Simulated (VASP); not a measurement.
# YIn (P4mm) in VASP: single point with r2SCAN

Aim: the single point of YIn with r2SCAN.

All numbers are computed with VASP 6.6.1; they aren't measurements. Logs are shortened: lines on timing, memory, paths and dates and some standing lists are left out, and cuts for length are marked.

**1. The cell of the first run**

Symmetry: P4mm, No. 99, tetragonal system. The conventional cell has a = 3.810 Å, b = 3.810 Å, c = 3.810 Å, α = 90.00°, β = 90.00°, γ = 90.00°. Y (site symmetry 4mm) has 8 In at 2.99 to 3.68 Å and 6 Y at 3.81 Å within 3.9 Å. In (site symmetry 4mm) has 8 Y at 2.99 to 3.68 Å and 6 In at 3.81 Å within 3.9 Å.

**2. Single point, r2SCAN (atom 2 (In) moved by (-0.600, +0.000) A along x and y)**

POSCAR reads:

```
YIn
1.0
    3.8100000000      0.0000000000      0.0000000000
    0.0000000000      3.8100000000      0.0000000000
    0.0000000000      0.0000000000      3.8100000000
Y In
1 1
Direct
    0.5000000000      0.5000000000      0.5000000000
   -0.1574803150      0.0000000000      0.0000000000
```

INCAR.step1 reads:

```
SYSTEM = YIn
ALGO     = Normal         ! electronic algorithm
EDIFF    = 1E-4           ! SCF threshold, eV
ENCUT    = 520            ! plane-wave cutoff, eV
GGA      = PE             ! functional
ISMEAR   = 0              ! smearing method
LASPH    = .TRUE.         ! aspherical terms in the spheres
LCHARG   = .FALSE.        ! write CHGCAR
LREAL    = .FALSE.        ! projectors in reciprocal space
LWAVE    = .TRUE.         ! write WAVECAR
NBANDS   = 19             ! bands
NELM     = 100            ! most SCF steps
PREC     = Accurate       ! precision mode
SIGMA    = 0.15           ! smearing width, eV
```

INCAR.step2 reads:

```
SYSTEM = YIn
ALGO     = Normal         ! electronic algorithm
EDIFF    = 1E-7           ! SCF threshold, eV
ENCUT    = 520            ! plane-wave cutoff, eV
ISIF     = 2              ! what is computed and relaxed
ISMEAR   = 0              ! smearing method
ISTART   = 1            
LASPH    = .TRUE.         ! aspherical terms in the spheres
LCHARG   = .FALSE.        ! write CHGCAR
LMIXTAU  = .TRUE.       
LREAL    = .FALSE.        ! projectors in reciprocal space
LWAVE    = .FALSE.        ! write WAVECAR
METAGGA  = R2SCAN         ! meta-GGA
NBANDS   = 19             ! bands
NELM     = 100            ! most SCF steps
PREC     = Accurate       ! precision mode
SIGMA    = 0.15           ! smearing width, eV
```

KPOINTS reads:

```
k-points
0
G
  12 12 12
  0 0 0
```

Potentials or basis: VASP PAW PBE potentials, release 64 (Y_sv, In_d).

Command:

```bash
> cat potpaw_PBE.64/Y_sv/POTCAR potpaw_PBE.64/In_d/POTCAR > POTCAR
> cp INCAR.step1 INCAR
> mpirun -np 1 vasp_std > vasp.out
> cp INCAR.step2 INCAR
> mpirun -np 1 vasp_std > vasp.out
```

OUTCAR:

```text
SYSTEM = YIn
   EDIFF = 1E-7
   ENCUT = 520
   ISIF = 2
   ISMEAR = 0
   ISTART = 1
   LASPH = .TRUE.
   LREAL = .FALSE.
   METAGGA = R2SCAN
   NELM = 100
   PREC = Accurate

 ion  position               nearest neighbor table
   1  0.500  0.500  0.500-   2 2.99   2 2.99   2 2.99   2 2.99   2 3.68   2 3.68   2 3.68   2 3.68

   2  0.843  0.000  0.000-   1 2.99   1 2.99   1 2.99   1 2.99   1 3.68   1 3.68   1 3.68   1 3.68

  LATTYP: Found a simple cubic cell.
 ALAT       =     3.8100000000

  Lattice vectors:

 A1 = (   3.8100000000,   0.0000000000,   0.0000000000)
 A2 = (   0.0000000000,   3.8100000000,   0.0000000000)
 A3 = (   0.0000000000,   0.0000000000,   3.8100000000)

Analysis of symmetry for initial positions (statically):
=====================================================================
 Subroutine PRICEL returns:
 Original cell was already a primitive cell.

 Routine SETGRP: Setting up the symmetry group for a
 simple cubic supercell.

 Subroutine GETGRP returns: Found  8 space group operations
 (whereof  8 operations were pure point group operations)
 out of a pool of 48 trial point group operations.

The static configuration has the point symmetry C_4v.

Analysis of symmetry for dynamics (positions and initial velocities):
=====================================================================
 Subroutine PRICEL returns:
 Original cell was already a primitive cell.

 Routine SETGRP: Setting up the symmetry group for a
 simple cubic supercell.

 Subroutine GETGRP returns: Found  8 space group operations
 (whereof  8 operations were pure point group operations)
 out of a pool of 48 trial point group operations.

The dynamic configuration has the point symmetry C_4v.

 Subroutine INISYM returns: Found  8 space group operations
 (whereof  8 operations are pure point group operations),
 and found     1 'primitive' translations

----------------------------------------------------------------------------------------

                                     Primitive cell

  volume of cell :      55.3063

  direct lattice vectors                    reciprocal lattice vectors
     3.810000000  0.000000000  0.000000000     0.262467192  0.000000000  0.000000000
     0.000000000  3.810000000  0.000000000     0.000000000  0.262467192  0.000000000
     0.000000000  0.000000000  3.810000000     0.000000000  0.000000000  0.262467192

  length of vectors
     3.810000000  3.810000000  3.810000000     0.262467192  0.262467192  0.262467192

  position of ions in fractional coordinates (direct lattice)
     0.500000000  0.500000000  0.500000000
[... 77 lines left out ...]
   NELM   =    100;   NELMIN=  2; NELMDL=  0     # of ELM steps
   EDIFF  = 0.1E-06   stopping-criterion for ELM
   LREAL  =      F    real-space projection
   EDIFFG = 0.1E-05   stopping-criterion for IOM
   NSW    =      0    number of steps for IOM
   IBRION =     -1    ionic relax: 0-MD 1-quasi-New 2-CG
   NFREE  =      0    steps in history (QN), initial steepest desc. (CG)
   ISIF   =      2    stress and relaxation
   ISYM   =      2    0-nonsym 1-usesym 2-fastsym
   POTIM  = 0.5000    time-step for ionic-motion
   TEBEG  =    0.0;   TEEND  =   0.0 temperature during run
   PSTRESS=    0.0 pullay stress
   NELECT =      24.0000    total number of electrons
   NUPDOWN=      -1.0000    fix difference up-down
   EMIN   =  10.00;   EMAX   =-10.00  energy-range for DOS
   EFERMI =   0.00;   METHOD = LEGACY
   ISMEAR =     0;   SIGMA  =   0.15  broadening in eV -4-tet -1-fermi 0-gaus
   EFERMI_NEDOS =   21; number of points for ismear=-14 and -15
   IALGO  =     38    algorithm
   IMIX   =      4    mixing-type and parameters
     AMIX     =   0.40;   BMIX     =  1.00
     AMIX_MAG =   1.60;   BMIX_MAG =  1.00
  volume/ion in A,a.u.               =      27.65       186.61
  Fermi-wavevector in a.u.,A,eV,Ry     =   1.239425  2.342174 20.900922  1.536174
  Thomas-Fermi vector in A             =   2.373909
   LORBIT       =      0    0 simple, 1 ext, 2 COOP (PROOUT), +10 PAW based schemes
   METAGGA = R2SCAN    functional components
   LHFCALC =     F    Hartree Fock is set to
   AEXX    =    0.0000 exact exchange contribution
   IVDW    =     0    specifies the selected vdW correction
   LEPSILON=     F    determine dielectric tensor
   LRPA    =     F    only Hartree local field effects (RPA)
 non-spin polarized calculation
 Gauss-broadening in eV      SIGMA  =   0.15
  energy-cutoff  :      520.00
  volume of cell :       55.31
 maximum number of plane-waves:      1504
   NGX = 15   NGY = 15   NGZ = 15

 number of electron      23.9999989 magnetization

 Free energy of the ion-electron system (eV)
  ---------------------------------------------------
  ext. energy  EPLUGINS =         0.00000000
  ---------------------------------------------------
  free energy    TOTEN  =       -43.58210604 eV

  energy without entropy =      -43.57179317  energy(sigma->0) =      -43.57694960

 E-fermi :   5.7510     XC(G=0): -10.7685

 val. band max:        5.7501740646   @ k =   0.3333   0.0000   0.0000
 cond. band min:       5.7751927883   @ k =   0.4167   0.0833   0.0833
 fundamental gap:      0.0250187237
 Fermi energy:         5.7510231276

 k-point     1 :       0.0000    0.0000    0.0000
  band No.  band energies     occupation
      1     -38.9319      2.00000
      2     -18.2313      2.00000
      3     -18.2144      2.00000
      4     -18.2144      2.00000
      5      -9.3898      2.00000
      6      -9.3597      2.00000
[... 505 lines left out ...]
      6      -9.3374      2.00000
[... 11 lines left out ...]
     18      12.8456      0.00000
     19      12.9426      0.00000

 [... further k-points ...]

------------------------ aborting loop because EDIFF is reached ----------------------------------------

  FORCE on cell =-STRESS in cart. coord.  units (eV):
  Direction    XX          YY          ZZ          XY          YZ          ZX
  --------------------------------------------------------------------------------------
  -------------------------------------------------------------------------------------
  Total       -0.1674442      1.2839872      1.2839872      0.0000000      0.0000000      0.0000000
  in kB       -4.8507140     37.1960106     37.1960106      0.0000000      0.0000000      0.0000000
  external PRESSURE =      23.1804358 kB  Pullay stress =       0.0000000 kB

 VOLUME and BASIS-vectors are now :
 -----------------------------------------------------------------------------
  energy-cutoff  :      520.00
  volume of cell :       55.31
      direct lattice vectors                 reciprocal lattice vectors
     3.810000000  0.000000000  0.000000000     0.262467192  0.000000000  0.000000000
     0.000000000  3.810000000  0.000000000     0.000000000  0.262467192  0.000000000
     0.000000000  0.000000000  3.810000000     0.000000000  0.000000000  0.262467192

 POSITION                                       TOTAL-FORCE (eV/Angst)
 -----------------------------------------------------------------------------------
      1.90500      1.90500      1.90500        -1.687960      0.000000     -0.000000
      3.21000      0.00000      0.00000         1.687960     -0.000000      0.000000
 -----------------------------------------------------------------------------------
    total drift:                                0.000894      0.000000      0.000003

  FREE ENERGIE OF THE ION-ELECTRON SYSTEM (eV)
  ---------------------------------------------------
  free  energy   TOTEN  =       -43.5821060354 eV

  energy  without entropy=      -43.5717931715  energy(sigma->0) =      -43.57694960
```

Wall time 9.4 min (1 thread of Intel Xeon Platinum 8259CL at 2.50GHz (Skylake/Cascade Lake), shared host); peak memory 0.36 GiB.

What came out:

```yaml
Free_energy: -43.5821 eV
Pressure: 2.3 GPa
Largest_force: 1.688 eV/Å
Band_gap_on_the_k_mesh: zero (bands 12 and 13 overlap by 1.73 eV)
```

Forces on the atoms (eV/Å):
```
Y   -1.688  0.000  0.000
In   1.688  0.000  0.000
```

Caveat: the cell differs from its parent crystal (atom 2 (In) moved by (-0.600, +0.000) A along x and y); the PAW data sets were made with another functional, which shifts forces and pressure a little; spin-orbit coupling is left out, which moves the levels of the heavy elements.

The gap in the log of VASP goes by the Fermi energy; the results here count the filled bands.